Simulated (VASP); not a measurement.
# BePd (Pm-3m) in VASP: further runs

Runs on BePd. Level: r2SCAN. Tasks: relaxation of the atoms.

Everything below comes from runs of VASP 6.6.1. Logs are shortened: lines on timing, memory, paths and dates and some standing lists are left out, and cuts for length are marked.

### Step 1. The cell of the first run

It takes space group Pm-3m (No. 221, cubic). The conventional cell has a = 2.851 Å, b = 2.851 Å, c = 2.851 Å, α = 90.00°, β = 90.00°, γ = 90.00°. Within 3.3 Å of Be (site symmetry m-3m) lie 8 Pd at 2.47 Å and 6 Be at 2.85 Å. Pd (site symmetry m-3m) has 8 Be at 2.47 Å and 6 Pd at 2.85 Å within 3.3 Å.

### Step 2. Relaxation of the atoms, r2SCAN

POSCAR

```
BePd
1.0
    2.8509216200      0.0000000000      0.0000000000
    0.0000000000      2.8509216200      0.0000000000
    0.0000000000      0.0000000000      2.8509216200
Be Pd
1 1
Direct
    0.0000000000      0.0000000000      0.0000000000
    0.5000000000      0.5000000000      0.5000000000
```

INCAR.step1

```
SYSTEM = BePd
PREC     = Accurate       ! precision mode
ENCUT    = 520            ! plane-wave cutoff, eV
ISMEAR   = -1             ! smearing method
SIGMA    = 0.1            ! smearing width, eV
LREAL    = .False.        ! projectors in reciprocal space
LASPH    = .True.         ! aspherical terms in the spheres
NELM     = 80             ! most SCF steps
GGA      = PE             ! functional
ALGO     = Normal         ! electronic algorithm
EDIFF    = 1E-4           ! SCF threshold, eV
LWAVE    = .True.         ! write WAVECAR
LCHARG   = .False.        ! write CHGCAR
```

INCAR.step2

```
SYSTEM = BePd
PREC     = Accurate       ! precision mode
ENCUT    = 520            ! plane-wave cutoff, eV
EDIFF    = 1E-7           ! SCF threshold, eV
ISMEAR   = -1             ! smearing method
SIGMA    = 0.1            ! smearing width, eV
LREAL    = .False.        ! projectors in reciprocal space
LASPH    = .True.         ! aspherical terms in the spheres
NELM     = 80             ! most SCF steps
ALGO     = Normal         ! electronic algorithm
ISIF     = 2              ! what is computed and relaxed
LWAVE    = .False.        ! write WAVECAR
LCHARG   = .False.        ! write CHGCAR
METAGGA  = R2SCAN         ! meta-GGA
LMIXTAU  = .True.       
IBRION   = 2              ! ionic algorithm
NSW      = 50             ! ionic steps
EDIFFG   = -0.01          ! ionic threshold
ISTART   = 1
```

KPOINTS

```
Automatic mesh
0
Gamma
  12 12 12
  0 0 0
```

Potentials or basis: VASP PAW PBE potentials, release 64 (Be, Pd).

The run is started by

```sh
$ cat potpaw_PBE.64/Be/POTCAR potpaw_PBE.64/Pd/POTCAR > POTCAR
$ cp INCAR.step1 INCAR
$ mpirun -np 1 vasp_std > vasp.out
$ cp INCAR.step2 INCAR
$ mpirun -np 1 vasp_std > vasp.out
```

OUTCAR:

```text
SYSTEM = BePd
   PREC = Accurate
   ENCUT = 520
   EDIFF = 1E-7
   ISMEAR = -1
   LREAL = .False.
   LASPH = .True.
   NELM = 80
   ISIF = 2
   METAGGA = R2SCAN
   IBRION = 2
   NSW = 50
   EDIFFG = -0.01
   ISTART = 1

 ion  position               nearest neighbor table
   1  0.000  0.000  0.000-   2 2.47   2 2.47   2 2.47   2 2.47   2 2.47   2 2.47   2 2.47   2 2.47

   2  0.500  0.500  0.500-   1 2.47   1 2.47   1 2.47   1 2.47   1 2.47   1 2.47   1 2.47   1 2.47

  LATTYP: Found a simple cubic cell.
 ALAT       =     2.8509216200

  Lattice vectors:

 A1 = (   2.8509216200,   0.0000000000,   0.0000000000)
 A2 = (   0.0000000000,   2.8509216200,   0.0000000000)
 A3 = (   0.0000000000,   0.0000000000,   2.8509216200)

Analysis of symmetry for initial positions (statically):
=====================================================================
 Subroutine PRICEL returns:
 Original cell was already a primitive cell.

 Routine SETGRP: Setting up the symmetry group for a
 simple cubic supercell.

 Subroutine GETGRP returns: Found 48 space group operations
 (whereof 48 operations were pure point group operations)
 out of a pool of 48 trial point group operations.

The static configuration has the point symmetry O_h .

Analysis of symmetry for dynamics (positions and initial velocities):
=====================================================================
 Subroutine PRICEL returns:
 Original cell was already a primitive cell.

 Routine SETGRP: Setting up the symmetry group for a
 simple cubic supercell.

 Subroutine GETGRP returns: Found 48 space group operations
 (whereof 48 operations were pure point group operations)
 out of a pool of 48 trial point group operations.

The dynamic configuration has the point symmetry O_h .

 Subroutine INISYM returns: Found 48 space group operations
 (whereof 48 operations are pure point group operations),
 and found     1 'primitive' translations

----------------------------------------------------------------------------------------

                                     Primitive cell

  volume of cell :      23.1716

  direct lattice vectors                    reciprocal lattice vectors
     2.850921620  0.000000000  0.000000000     0.350763765  0.000000000  0.000000000
     0.000000000  2.850921620  0.000000000     0.000000000  0.350763765  0.000000000
     0.000000000  0.000000000  2.850921620     0.000000000  0.000000000  0.350763765

  length of vectors
[... 90 lines left out ...]
   POTIM  = 0.5000    time-step for ionic-motion
   TEBEG  =    0.0;   TEEND  =   0.0 temperature during run
   PSTRESS=    0.0 pullay stress
   NELECT =      12.0000    total number of electrons
   NUPDOWN=      -1.0000    fix difference up-down
   EMIN   =  10.00;   EMAX   =-10.00  energy-range for DOS
   EFERMI =   0.00;   METHOD = LEGACY
   ISMEAR =    -1;   SIGMA  =   0.10  broadening in eV -4-tet -1-fermi 0-gaus
   EFERMI_NEDOS =   21; number of points for ismear=-14 and -15
   IALGO  =     38    algorithm
   IMIX   =      4    mixing-type and parameters
     AMIX     =   0.40;   BMIX     =  1.00
     AMIX_MAG =   1.60;   BMIX_MAG =  1.00
  volume/ion in A,a.u.               =      11.59        78.18
  Fermi-wavevector in a.u.,A,eV,Ry     =   1.314670  2.484365 23.515715  1.728356
  Thomas-Fermi vector in A             =   2.444906
   LORBIT       =      0    0 simple, 1 ext, 2 COOP (PROOUT), +10 PAW based schemes
   METAGGA = R2SCAN    functional components
   LHFCALC =     F    Hartree Fock is set to
   AEXX    =    0.0000 exact exchange contribution
   IVDW    =     0    specifies the selected vdW correction
   LEPSILON=     F    determine dielectric tensor
   LRPA    =     F    only Hartree local field effects (RPA)
 conjugate gradient relaxation of ions
 non-spin polarized calculation
  energy-cutoff  :      520.00
  volume of cell :       23.17
 maximum number of plane-waves:       647
 NGX is ok and might be reduce to    24
   NGX = 11   NGY = 11   NGZ = 11

 number of electron      11.9999996 magnetization

 Free energy of the ion-electron system (eV)
  ---------------------------------------------------
  ext. energy  EPLUGINS =         0.00000000
  ---------------------------------------------------
  free energy    TOTEN  =       -28.45266212 eV

  energy without entropy =      -28.42744433  energy(sigma->0) =      -28.44005323

 E-fermi :   9.2460     XC(G=0): -13.2202

 val. band max:        9.2011214044   @ k =   0.5000   0.0000   0.0000
 cond. band min:       9.2602313057   @ k =   0.4167   0.4167   0.0833
 fundamental gap:      0.0591099014
 Fermi energy:         9.2459825527

 k-point     1 :       0.0000    0.0000    0.0000
  band No.  band energies     occupation
      1      -0.6924      2.00000
      2       3.7174      2.00000
      3       3.7174      2.00000
      4       6.8631      2.00000
      5       6.8631      2.00000
      6       6.8631      2.00000
      7      15.0657      0.00000
      8      15.0657      0.00000
      9      15.0657      0.00000
     10      23.7036      0.00000
[... 287 lines left out ...]
 k-point    24 :       0.4167    0.3333    0.0000
  band No.  band energies     occupation
      1       2.6312      2.00000
      2       3.9052      2.00000
      3       5.6989      2.00000
      4       5.8032      2.00000
      5       6.1112      2.00000
      6       6.5405      2.00000
      7       9.4502      0.22967
      8      15.2687      0.00000
      9      17.3615      0.00000
     10      19.0644      0.00000

 [... further k-points ...]

------------------------ aborting loop because EDIFF is reached ----------------------------------------

  FORCE on cell =-STRESS in cart. coord.  units (eV):
  Direction    XX          YY          ZZ          XY          YZ          ZX
  --------------------------------------------------------------------------------------
  -------------------------------------------------------------------------------------
  Total       -0.9246126     -0.9246126     -0.9246126      0.0000000     -0.0000000      0.0000000
  in kB      -63.9314510    -63.9314510    -63.9314510      0.0000000     -0.0000000      0.0000000
  external PRESSURE =     -63.9314510 kB  Pullay stress =       0.0000000 kB

 VOLUME and BASIS-vectors are now :
 -----------------------------------------------------------------------------
  energy-cutoff  :      520.00
  volume of cell :       23.17
      direct lattice vectors                 reciprocal lattice vectors
     2.850921620  0.000000000  0.000000000     0.350763765  0.000000000  0.000000000
     0.000000000  2.850921620  0.000000000     0.000000000  0.350763765  0.000000000
     0.000000000  0.000000000  2.850921620     0.000000000  0.000000000  0.350763765

 POSITION                                       TOTAL-FORCE (eV/Angst)
 -----------------------------------------------------------------------------------
      0.00000      0.00000      0.00000         0.000000      0.000000      0.000000
      1.42546      1.42546      1.42546         0.000000      0.000000      0.000000
 -----------------------------------------------------------------------------------
    total drift:                                0.000000     -0.000000     -0.000000

  FREE ENERGIE OF THE ION-ELECTRON SYSTEM (eV)
  ---------------------------------------------------
  free  energy   TOTEN  =       -28.4526621172 eV

  energy  without entropy=      -28.4274443332  energy(sigma->0) =      -28.44005323

 reached required accuracy - stopping structural energy minimisation
```

OUTCAR.step1:

```text
SYSTEM = BePd
   PREC = Accurate
   ENCUT = 520
   ISMEAR = -1
   LREAL = .False.
   LASPH = .True.
[... 534 lines left out ...]
      0.00000      0.00000      0.00000         0.000000      0.000000      0.000000
      1.42546      1.42546      1.42546         0.000000      0.000000      0.000000
 -----------------------------------------------------------------------------------
    total drift:                                0.000000     -0.000000     -0.000000

  FREE ENERGIE OF THE ION-ELECTRON SYSTEM (eV)
  ---------------------------------------------------
  free  energy   TOTEN  =       -10.1485555952 eV

  energy  without entropy=      -10.1222611035  energy(sigma->0) =      -10.13540835
```

OSZICAR.step1:

```text
N       E                     dE             d eps       ncg     rms          rms(c)
DAV:   1     0.476091206886E+02    0.47609E+02   -0.65184E+03  1680   0.114E+03
DAV:   2    -0.100227418870E+02   -0.57632E+02   -0.54608E+02  1766   0.211E+02
DAV:   3    -0.109826857618E+02   -0.95994E+00   -0.95572E+00  2022   0.304E+01
DAV:   4    -0.109890818882E+02   -0.63961E-02   -0.63947E-02  1828   0.259E+00
DAV:   5    -0.109891949390E+02   -0.11305E-03   -0.11305E-03  1972   0.376E-01    0.906E+00
DAV:   6    -0.102753383249E+02    0.71386E+00   -0.82412E+00  1700   0.252E+01    0.324E+00
DAV:   7    -0.101625774411E+02    0.11276E+00   -0.67821E-01  1686   0.804E+00    0.164E+00
DAV:   8    -0.101496804364E+02    0.12897E-01   -0.46841E-03  1812   0.649E-01    0.448E-01
DAV:   9    -0.101485439334E+02    0.11365E-02   -0.14036E-03  1836   0.300E-01    0.223E-02
DAV:  10    -0.101485555952E+02   -0.11662E-04   -0.26978E-05   888   0.553E-02
   1 F= -.10148556E+02 E0= -.10135408E+02  d E =-.262945E-01
```

Wall time 35 s (1 thread of Intel Xeon 8481C, shared host); peak memory 0.16 GiB.

What came out:

| Quantity | Value |
| --- | --- |
| Free energy | -28.4527 eV |
| Pressure after relaxing | -6.4 GPa |
| Band gap on the k mesh | zero (bands 6 and 7 overlap by 6.30 eV) |

Final structure:
```yaml
crystal:
  lattice:
    - [2.85092, 0.00000, 0.00000]
    - [0.00000, 2.85092, 0.00000]
    - [0.00000, 0.00000, 2.85092]
  atoms:
    - { symbol: Be, position: [0.00000, 0.00000, 0.00000] }
    - { symbol: Pd, position: [0.50000, 0.50000, 0.50000] }
```

Levels at points of the mesh, in eV from the Fermi level:
| k point | band 3 | band 4 | band 5 | band 6 | band 7 | band 8 | band 9 | band 10 |
| --- | --- | --- | --- | --- | --- | --- | --- | --- |
| (0.00, 0.00, 0.00) | -5.53 | -2.38 | -2.38 | -2.38 | 5.82 | 5.82 | 5.82 | 14.46 |
| (0.50, 0.00, 0.00) | -4.90 | -3.88 | -3.88 | -2.24 | -0.04 | 10.79 | 10.79 | 11.82 |
| (0.50, 0.50, 0.00) | -3.37 | -3.37 | -1.81 | -1.81 | -1.34 | 5.55 | 5.99 | 9.51 |
| (0.50, 0.50, 0.50) | -6.40 | -1.27 | -1.27 | 4.96 | 5.83 | 5.83 | 5.83 | 6.87 |

Caveat: the relaxation stopped at its first step, so nothing moved; the PAW data sets were made with another functional, which shifts forces and pressure a little.

### Step 3. Relaxation of the atoms, r2SCAN

This run uses another cell than the first one, of 11.81 Å³/atom.

POSCAR

```
BePd
1.0
    2.8690808500      0.0000000000      0.0000000000
    0.0000000000      2.8690808500      0.0000000000
    0.0000000000      0.0000000000      2.8690808500
Be Pd
1 1
Direct
    0.0000000000      0.0000000000      0.0000000000
    0.5000000000      0.5000000000      0.5000000000
```

Edit INCAR.step1 of step 2 so:

```diff
@@ -7,3 +7,3 @@
 LASPH    = .True.         ! aspherical terms in the spheres
-NELM     = 80             ! most SCF steps
+NELM     = 60             ! most SCF steps
 GGA      = PE             ! functional
```

Edit INCAR.step2 of step 2 so:

```diff
@@ -3,3 +3,3 @@
 ENCUT    = 520            ! plane-wave cutoff, eV
-EDIFF    = 1E-7           ! SCF threshold, eV
+EDIFF    = 1E-6           ! SCF threshold, eV
 ISMEAR   = -1             ! smearing method
@@ -8,3 +8,3 @@
 LASPH    = .True.         ! aspherical terms in the spheres
-NELM     = 80             ! most SCF steps
+NELM     = 60             ! most SCF steps
 ALGO     = Normal         ! electronic algorithm
```

KPOINTS

```
regular mesh
0
Gamma
  12 12 12
  0 0 0
```

Potentials or basis: VASP PAW PBE potentials, release 64 (Be, Pd).

The run is started by

```sh
$ cat potpaw_PBE.64/Be/POTCAR potpaw_PBE.64/Pd/POTCAR > POTCAR
$ cp INCAR.step1 INCAR
$ mpirun -np 1 vasp_std > vasp.out
$ cp INCAR.step2 INCAR
$ mpirun -np 1 vasp_std > vasp.out
```

Run time: 45 s. Hardware: 1 thread of Intel Xeon 8481C, shared host; peak memory 0.16 GiB.

The run converged. Its results:

| Item | Value |
| --- | --- |
| Free energy | -28.4310 eV |
| Pressure after relaxing | -9.2 GPa |
| Band gap on the k mesh | zero (bands 6 and 7 overlap by 6.21 eV) |

Final structure:
```yaml
crystal:
  lattice:
    - [2.86908, 0.00000, 0.00000]
    - [0.00000, 2.86908, 0.00000]
    - [0.00000, 0.00000, 2.86908]
  atoms:
    - { symbol: Be, position: [0.00000, 0.00000, 0.00000] }
    - { symbol: Pd, position: [0.50000, 0.50000, 0.50000] }
```

Levels at points of the mesh, in eV from the Fermi level:
```csv
k point,band 2,band 3,band 4,band 5,band 6,band 7,band 8,band 9,band 10
"(0.00, 0.00, 0.00)",-5.39,-5.39,-2.34,-2.34,-2.34,5.79,5.79,5.79,14.31
"(0.50, 0.00, 0.00)",-4.91,-4.83,-3.79,-3.79,-2.20,-0.06,10.66,10.66,11.81
"(0.50, 0.50, 0.00)",-4.70,-3.30,-3.30,-1.74,-1.74,-1.33,5.44,5.85,9.44
"(0.50, 0.50, 0.50)",-6.25,-6.25,-1.26,-1.26,4.88,5.79,5.79,5.79,6.76
```

Caveat: the relaxation stopped at its first step, so nothing moved; the PAW data sets were made with another functional, which shifts forces and pressure a little.

The gap in the log of VASP goes by the Fermi energy; the results here count the filled bands.